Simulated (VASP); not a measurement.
# K3Li (Fm-3m) in VASP: notebook

K3Li is run at these levels: PBEsol+D3(BJ), LDA, BLYP+D3(BJ); tasks: single point, relaxation of cell and atoms.

All numbers are computed with VASP 6.6.1; they aren't measurements. Logs are shortened: lines on timing, memory, paths and dates and some standing lists are left out, and cuts for length are marked.

**1. The cell of the first run**

Symmetry: Fm-3m, No. 225, cubic system. The conventional cell has a = 9.438 Å, b = 9.438 Å, c = 9.438 Å, α = 90.00°, β = 90.00°, γ = 90.00°. Within 5.4 Å of K (site symmetry -43m) lie 10 K at 4.09 to 4.72 Å and 4 Li at 4.09 Å. Within 5.4 Å of K (site symmetry m-3m) lie 8 K at 4.09 Å and 6 Li at 4.72 Å. Li (site symmetry m-3m) has 14 K at 4.09 to 4.72 Å within 5.4 Å.

**2. Single point, PBEsol+D3(BJ)**

The input, INCAR:

```
PREC = Accurate
ENCUT = 520
EDIFF = 1E-7
ISMEAR = -1
SIGMA = 0.3
LREAL = False
LASPH = True
NELM = 60
ALGO = Normal
ISIF = 2
LWAVE = False
LCHARG = True
GGA = PS
IVDW = 12
LELF = True
LVHAR = True
NBANDS = 23
```

The input, KPOINTS:

```
regular mesh
0
Gamma
  3 3 3
```

The input, POSCAR:

```
K3Li
1.0
    0.0000000000      4.7187827710      4.7187827710
    4.7187827710      0.0000000000      4.7187827710
    4.7187827710      4.7187827710      0.0000000000
K Li
3 1
Direct
    0.2500000000      0.2500000000      0.2500000000
    0.7500000000      0.7500000000      0.7500000000
    0.5000000000      0.5000000000      0.5000000000
    0.0000000000      0.0000000000      0.0000000000
```

Potentials or basis: VASP PAW PBE potentials, release 64 (K_sv, Li_sv).

Run with:

```
$ cat potpaw_PBE.64/K_sv/POTCAR potpaw_PBE.64/Li_sv/POTCAR > POTCAR
$ mpirun -np 1 vasp_std > vasp.out
```

OUTCAR:

```text
PREC = Accurate
   ENCUT = 520
   EDIFF = 1E-7
   ISMEAR = -1
   LREAL = False
   LASPH = True
   NELM = 60
   ISIF = 2
   GGA = PS
   IVDW = 12
 IVDW          = 12

 ion  position               nearest neighbor table
   1  0.250  0.250  0.250-
   2  0.750  0.750  0.750-
   3  0.500  0.500  0.500-
   4  0.000  0.000  0.000-

  LATTYP: Found a face centered cubic cell.
 ALAT       =     9.4375655420

  Lattice vectors:

 A1 = (   0.0000000000,   4.7187827710,   4.7187827710)
 A2 = (   4.7187827710,   0.0000000000,   4.7187827710)
 A3 = (   4.7187827710,   4.7187827710,   0.0000000000)

Analysis of symmetry for initial positions (statically):
=====================================================================
 Subroutine PRICEL returns:
 Original cell was already a primitive cell.

 Routine SETGRP: Setting up the symmetry group for a
 face centered cubic supercell.

 Subroutine GETGRP returns: Found 48 space group operations
 (whereof 48 operations were pure point group operations)
 out of a pool of 48 trial point group operations.

The static configuration has the point symmetry O_h .

Analysis of symmetry for dynamics (positions and initial velocities):
=====================================================================
 Subroutine PRICEL returns:
 Original cell was already a primitive cell.

 Routine SETGRP: Setting up the symmetry group for a
 face centered cubic supercell.

 Subroutine GETGRP returns: Found 48 space group operations
 (whereof 48 operations were pure point group operations)
 out of a pool of 48 trial point group operations.

The dynamic configuration has the point symmetry O_h .

 Subroutine INISYM returns: Found 48 space group operations
 (whereof 48 operations are pure point group operations),
 and found     1 'primitive' translations

----------------------------------------------------------------------------------------

                                     Primitive cell

  volume of cell :     210.1454

  direct lattice vectors                    reciprocal lattice vectors
     0.000000000  4.718782771  4.718782771    -0.105959529  0.105959529  0.105959529
     4.718782771  0.000000000  4.718782771     0.105959529 -0.105959529  0.105959529
     4.718782771  4.718782771  0.000000000     0.105959529  0.105959529 -0.105959529

  length of vectors
     6.673366593  6.673366593  6.673366593     0.183527288  0.183527288  0.183527288

  position of ions in fractional coordinates (direct lattice)
     0.250000000  0.250000000  0.250000000
     0.750000000  0.750000000  0.750000000
     0.500000000  0.500000000  0.500000000
     0.000000000  0.000000000  0.000000000

  ion indices of the primitive-cell ions
   primitive index   ion index
                 1           1
                 2           2
                 3           3
                 4           4

----------------------------------------------------------------------------------------

 KPOINTS: regular mesh

Automatic generation of k-mesh.
 Grid dimensions read from file:
 generate k-points for:    3    3    3

 Generating k-lattice:

  Cartesian coordinates                     Fractional coordinates (reciprocal lattice)
    -0.035319843  0.035319843  0.035319843     0.333333333  0.000000000  0.000000000
     0.035319843 -0.035319843  0.035319843     0.000000000  0.333333333  0.000000000
     0.035319843  0.035319843 -0.035319843     0.000000000  0.000000000  0.333333333

  Length of vectors
     0.061175763  0.061175763  0.061175763

  Shift w.r.t. Gamma in fractional coordinates (k-lattice)
     0.000000000  0.000000000  0.000000000

 Subroutine IBZKPT returns following result:
 ===========================================

 Found      4 irreducible k-points:

 Following reciprocal coordinates:
            Coordinates               Weight
  0.000000  0.000000  0.000000      1.000000
  0.333333  0.000000  0.000000      8.000000
  0.333333  0.333333  0.000000      6.000000
 -0.333333  0.333333  0.000000     12.000000
   k-points           NKPTS =      4   k-points in BZ     NKDIM =      4   number of bands    NBANDS=     23
   number of dos      NEDOS =    301   number of ions     NIONS =      4
   total plane-waves  NPLWV = 125000
   dimension x,y,z NGX =    50 NGY =   50 NGZ =   50
   dimension x,y,z NGXF=   100 NGYF=  100 NGZF=  100
   ions per type =               3   1
   NGX,Y,Z   is equivalent  to a cutoff of  12.46, 12.46, 12.46 a.u.
   NGXF,Y,Z  is equivalent  to a cutoff of  24.91, 24.91, 24.91 a.u.
 SYSTEM =  unknown system
   PREC   = accura    normal or accurate (medium, high low for compatibility)
   ISTART =      0    job   : 0-new  1-cont  2-samecut
   ICHARG =      2    charge: 1-file 2-atom 10-const
   ISPIN  =      1    spin polarized calculation?
   LNONCOLLINEAR =      F non collinear calculations
   LSORBIT =      F    spin-orbit coupling
   LASPH  =      T    aspherical Exc in radial PAW
   ENCUT  =  520.0 eV  38.22 Ry    6.18 a.u.  12.41 12.41 12.41*2*pi/ulx,y,z
   NELM   =     60;   NELMIN=  2; NELMDL= -5     # of ELM steps
   EDIFF  = 0.1E-06   stopping-criterion for ELM
   LREAL  =      F    real-space projection
   EDIFFG = 0.1E-05   stopping-criterion for IOM
   NSW    =      0    number of steps for IOM
   IBRION =     -1    ionic relax: 0-MD 1-quasi-New 2-CG
   NFREE  =      0    steps in history (QN), initial steepest desc. (CG)
   ISIF   =      2    stress and relaxation
   ISYM   =      2    0-nonsym 1-usesym 2-fastsym
   POTIM  = 0.5000    time-step for ionic-motion
   TEBEG  =    0.0;   TEEND  =   0.0 temperature during run
   PSTRESS=    0.0 pullay stress
   NELECT =      30.0000    total number of electrons
   NUPDOWN=      -1.0000    fix difference up-down
   EMIN   =  10.00;   EMAX   =-10.00  energy-range for DOS
   EFERMI =   0.00;   METHOD = LEGACY
   ISMEAR =    -1;   SIGMA  =   0.30  broadening in eV -4-tet -1-fermi 0-gaus
   EFERMI_NEDOS =   21; number of points for ismear=-14 and -15
   IALGO  =     38    algorithm
   IMIX   =      4    mixing-type and parameters
     AMIX     =   0.40;   BMIX     =  1.00
     AMIX_MAG =   1.60;   BMIX_MAG =  1.00
  volume/ion in A,a.u.               =      52.54       354.53
  Fermi-wavevector in a.u.,A,eV,Ry     =   0.855609  1.616866  9.960369  0.732066
  Thomas-Fermi vector in A             =   1.972384
   LORBIT       =      0    0 simple, 1 ext, 2 COOP (PROOUT), +10 PAW based schemes
   GGA     = PS    functional components
   LHFCALC =     F    Hartree Fock is set to
   AEXX    =    0.0000 exact exchange contribution
   IVDW    =    12    specifies the selected vdW correction
   LEPSILON=     F    determine dielectric tensor
   LRPA    =     F    only Hartree local field effects (RPA)
 non-spin polarized calculation
  energy-cutoff  :      520.00
  volume of cell :      210.15
 maximum number of plane-waves:      5700
 NGX is ok and might be reduce to    50
   NGX = 25   NGY = 25   NGZ = 25

 number of electron      30.0000004 magnetization

 Free energy of the ion-electron system (eV)
  ---------------------------------------------------
  ext. energy  EPLUGINS =         0.00000000
  ---------------------------------------------------
  free energy    TOTEN  =        -5.39201310 eV

  energy without entropy =       -4.64179130  energy(sigma->0) =       -5.01690220

 E-fermi :   0.0985     XC(G=0):  -6.2243

 val. band max:       -0.1009612055   @ k =   0.3333   0.0000   0.0000
 cond. band min:       0.3069681210   @ k =   0.3333   0.3333   0.0000
 fundamental gap:      0.4079293266
 Fermi energy:         0.0984785897

 k-point     1 :       0.0000    0.0000    0.0000
  band No.  band energies     occupation
      1     -46.9163      2.00000
      2     -31.8062      2.00000
      3     -31.5304      2.00000
      4     -31.5272      2.00000
      5     -15.3707      2.00000
      6     -15.3707      2.00000
[... 15 lines left out ...]
     22       2.4040      0.00092
     23       3.3863      0.00003

 k-point     2 :       0.3333    0.0000    0.0000
  band No.  band energies     occupation
      1     -46.9163      2.00000
      2     -31.8060      2.00000
      3     -31.5298      2.00000
      4     -31.5281      2.00000
      5     -15.3742      2.00000
      6     -15.3742      2.00000
[... 15 lines left out ...]
     22       2.9311      0.00016
     23       3.1023      0.00009

 k-point     3 :       0.3333    0.3333    0.0000
  band No.  band energies     occupation
      1     -46.9163      2.00000
      2     -31.8059      2.00000
      3     -31.5299      2.00000
      4     -31.5281      2.00000
      5     -15.3788      2.00000
      6     -15.3788      2.00000
[... 15 lines left out ...]
     22       3.4416      0.00003
     23       4.0656      0.00000

 k-point     4 :      -0.3333    0.3333    0.0000
  band No.  band energies     occupation
      1     -46.9164      2.00000
      2     -31.8058      2.00000
      3     -31.5291      2.00000
      4     -31.5290      2.00000
      5     -15.3783      2.00000
      6     -15.3765      2.00000
[... 15 lines left out ...]
     22       3.5131      0.00002
     23       3.5935      0.00002

------------------------ aborting loop because EDIFF is reached ----------------------------------------

 Edisp (eV)   -0.55792

 E8    (eV) :    -0.4084

  FORCE on cell =-STRESS in cart. coord.  units (eV):
  Direction    XX          YY          ZZ          XY          YZ          ZX
  --------------------------------------------------------------------------------------
  -------------------------------------------------------------------------------------
  Total      -0.02757    -0.02757    -0.02757     0.00000     0.00000    -0.00000
  in kB      -0.21022    -0.21022    -0.21022     0.00000     0.00000    -0.00000
  external pressure =       -0.21 kB  Pullay stress =        0.00 kB

 VOLUME and BASIS-vectors are now :
 -----------------------------------------------------------------------------
  energy-cutoff  :      520.00
  volume of cell :      210.15
      direct lattice vectors                 reciprocal lattice vectors
     0.000000000  4.718782771  4.718782771    -0.105959529  0.105959529  0.105959529
     4.718782771  0.000000000  4.718782771     0.105959529 -0.105959529  0.105959529
     4.718782771  4.718782771  0.000000000     0.105959529  0.105959529 -0.105959529

 POSITION                                       TOTAL-FORCE (eV/Angst)
 -----------------------------------------------------------------------------------
      2.35939      2.35939      2.35939        -0.000000     -0.000000      0.000000
      7.07817      7.07817      7.07817         0.000000      0.000000      0.000000
      4.71878      4.71878      4.71878        -0.000000     -0.000000     -0.000000
      0.00000      0.00000      0.00000        -0.000000     -0.000000     -0.000000
 -----------------------------------------------------------------------------------
    total drift:                               -0.000000      0.000000     -0.000000

  FREE ENERGIE OF THE ION-ELECTRON SYSTEM (eV)
  ---------------------------------------------------
  free  energy   TOTEN  =        -5.9499360913 eV

  energy  without entropy=       -5.1997142970  energy(sigma->0) =       -5.57482519
```

It took 60 s on 1 thread of Intel Xeon 8259CL, shared host; peak memory 0.34 GiB.

Results:

```
Free energy                : -5.9499 eV
Band gap on the k mesh     : zero (bands 15 and 16 overlap by 1.63 eV)
Dispersion energy per atom : -0.139 eV
```

Caveat: the k points lie up to 0.38 Å⁻¹ apart, too coarse for converged energies and pressures of a metal; the cutoff is under 1.25 times the usual one of these potentials, so pressure, stress and relaxed cells hold a basis-set (Pulay) error; so wide a smearing shifts energies and pressures; the PAW data sets were made with another functional, which shifts forces and pressure a little.

**3. Relaxation of cell and atoms, LDA**

This run uses another cell than the first one, of 56.92 Å³/atom.

The input, INCAR:

```
ALGO = Normal
EDIFF = 1E-6
EDIFFG = -0.01
ENCUT = 600
IBRION = 2
ISIF = 3
ISMEAR = -1
LASPH = T
LCHARG = F
LREAL = F
LWAVE = F
NELM = 60
NSW = 80
PREC = Accurate
SIGMA = 0.3
```

The input, KPOINTS:

```
k-points
0
Gamma
  3 3 3
```

The input, POSCAR:

```
K3Li
1.0
    0.0000000000      4.8464900000      4.8464900000
    4.8464900000      0.0000000000      4.8464900000
    4.8464900000      4.8464900000      0.0000000000
K Li
3 1
Direct
    0.2500000000      0.2500000000      0.2500000000
    0.7500000000      0.7500000000      0.7500000000
    0.5000000000      0.5000000000      0.5000000000
    0.0000000000      0.0000000000      0.0000000000
```

Potentials or basis: VASP PAW LDA potentials, release 64 (K_sv, Li_sv).

Run with:

```
$ cat potpaw_LDA.64/K_sv/POTCAR potpaw_LDA.64/Li_sv/POTCAR > POTCAR
$ mpirun -np 1 vasp_std > vasp.out
```

OUTCAR:

```text
EDIFF = 1E-6
   EDIFFG = -0.01
   ENCUT = 600
   IBRION = 2
   ISIF = 3
   ISMEAR = -1
   LASPH = T
   LREAL = F
   NELM = 60
   NSW = 80
   PREC = Accurate

 ion  position               nearest neighbor table
   1  0.250  0.250  0.250-
   2  0.750  0.750  0.750-
   3  0.500  0.500  0.500-
   4  0.000  0.000  0.000-

  LATTYP: Found a face centered cubic cell.
 ALAT       =     9.6929800000

  Lattice vectors:

 A1 = (   0.0000000000,   4.8464900000,   4.8464900000)
 A2 = (   4.8464900000,   0.0000000000,   4.8464900000)
 A3 = (   4.8464900000,   4.8464900000,   0.0000000000)

Analysis of symmetry for initial positions (statically):
=====================================================================
 Subroutine PRICEL returns:
 Original cell was already a primitive cell.
[... 230 lines left out ...]

 E-fermi :  -0.0110     XC(G=0):  -6.4181

 val. band max:       -0.2087233341   @ k =   0.3333   0.0000   0.0000
 cond. band min:       0.2036197604   @ k =   0.3333   0.3333   0.0000
 fundamental gap:      0.4123430945
 Fermi energy:        -0.0110338294

 k-point     1 :       0.0000    0.0000    0.0000
  band No.  band energies     occupation
      1     -46.7557      2.00000
      2     -31.7162      2.00000
      3     -31.4652      2.00000
      4     -31.4618      2.00000
      5     -15.4550      2.00000
      6     -15.4550      2.00000
[... 114 lines left out ...]
--------------------------------------- Ionic step        4  -------------------------------------------

 number of electron      29.9999994 magnetization

 Free energy of the ion-electron system (eV)
  ---------------------------------------------------
  ext. energy  EPLUGINS =         0.00000000
  ---------------------------------------------------
  free energy    TOTEN  =        -5.58398047 eV

  energy without entropy =       -4.83790710  energy(sigma->0) =       -5.21094378

 E-fermi :   0.0110     XC(G=0):  -6.4429

 val. band max:       -0.1864277933   @ k =   0.3333   0.0000   0.0000
 cond. band min:       0.2234439607   @ k =   0.3333   0.3333   0.0000
 fundamental gap:      0.4098717541
 Fermi energy:         0.0109611652

 k-point     1 :       0.0000    0.0000    0.0000
  band No.  band energies     occupation
      1     -46.7169      2.00000
      2     -31.6918      2.00000
      3     -31.4374      2.00000
      4     -31.4338      2.00000
      5     -15.4317      2.00000
      6     -15.4317      2.00000
[... 108 lines left out ...]
  FREE ENERGIE OF THE ION-ELECTRON SYSTEM (eV)
  ---------------------------------------------------
  free  energy   TOTEN  =        -5.5839804723 eV

  energy  without entropy=       -4.8379070964  energy(sigma->0) =       -5.21094378

 reached required accuracy - stopping structural energy minimisation
```

OSZICAR:

```text
N       E                     dE             d eps       ncg     rms          rms(c)
DAV:   1     0.231383992833E+03    0.23138E+03   -0.12910E+04   152   0.144E+03
DAV:   2     0.138075310549E+02   -0.21758E+03   -0.21368E+03   171   0.384E+02
DAV:   3    -0.425249788709E+01   -0.18060E+02   -0.17667E+02   248   0.849E+01
[... 35 lines left out ...]
DAV:   4    -0.558386984252E+01   -0.91389E-04   -0.31589E-03   258   0.180E-01    0.846E-02
DAV:   5    -0.558396376920E+01   -0.93927E-04   -0.27349E-04   298   0.876E-02    0.235E-02
DAV:   6    -0.558397924856E+01   -0.15479E-04   -0.22437E-05   271   0.266E-02    0.750E-03
DAV:   7    -0.558398034131E+01   -0.10927E-05   -0.36708E-06   156   0.693E-03    0.185E-03
DAV:   8    -0.558398047233E+01   -0.13102E-06   -0.14503E-06    94   0.293E-03
   4 F= -.55839805E+01 E0= -.52109438E+01  d E =-.285380E-01
```

It took 2.2 min on 1 thread of Intel Xeon 8259CL, shared host; peak memory 0.34 GiB.

Results:

- Free energy: -5.5840 eV
- Relaxed volume: 51.73 Å³/atom
- Relaxed cell: a = 6.639 Å, b = 6.639 Å, c = 6.639 Å, α = 60.00°, β = 60.00°, γ = 60.00°
- Space group after relaxing (to 0.1 Å): Fm-3m (No. 225)
- Energy gained by relaxing: 7.1 meV/atom
- Ionic steps: 4
- Pressure after relaxing: 0.0 GPa
- Band gap on the k mesh: zero (bands 15 and 16 overlap by 1.64 eV)

Step by step:
| step | energy change (eV) | largest force (eV/Å) | pressure (GPa) | volume (Å³) |
| --- | --- | --- | --- | --- |
| 1 | 0.0000 | 0.0000 | -0.41 | 227.67 |
| 2 | -0.0112 | 0.0000 | -0.33 | 222.85 |
| 3 | -0.0283 | 0.0000 | -0.04 | 208.80 |
| 4 | -0.0285 | 0.0000 | 0.00 | 206.92 |

Final structure:
```
CELL_PARAMETERS angstrom
0.00000 4.69455 4.69455
4.69455 0.00000 4.69455
4.69455 4.69455 0.00000
ATOMIC_POSITIONS crystal
K 0.25000 0.25000 0.25000
K 0.75000 0.75000 0.75000
K 0.50000 0.50000 0.50000
Li 0.00000 0.00000 0.00000
```

Levels at points of the mesh, in eV from the Fermi level:
| k point | band 10 | band 11 | band 12 | band 13 | band 14 | band 15 | band 16 | band 17 | band 18 | band 19 |
| --- | --- | --- | --- | --- | --- | --- | --- | --- | --- | --- |
| (0.00, 0.00, 0.00) | -15.19 | -15.15 | -15.15 | -15.15 | -2.46 | 1.31 | 1.31 | 1.31 | 2.09 | 2.09 |

Caveat: the k points lie up to 0.39 Å⁻¹ apart in the final cell, too coarse for converged energies and pressures of a metal; the cutoff is under 1.25 times the usual one of these potentials, so pressure, stress and relaxed cells hold a basis-set (Pulay) error; the highest band is partly filled, so the run has too few bands; so wide a smearing shifts energies and pressures.

(Part 1 of 2 ends here.)

The gap in the log of VASP goes by the Fermi energy; the results here count the filled bands.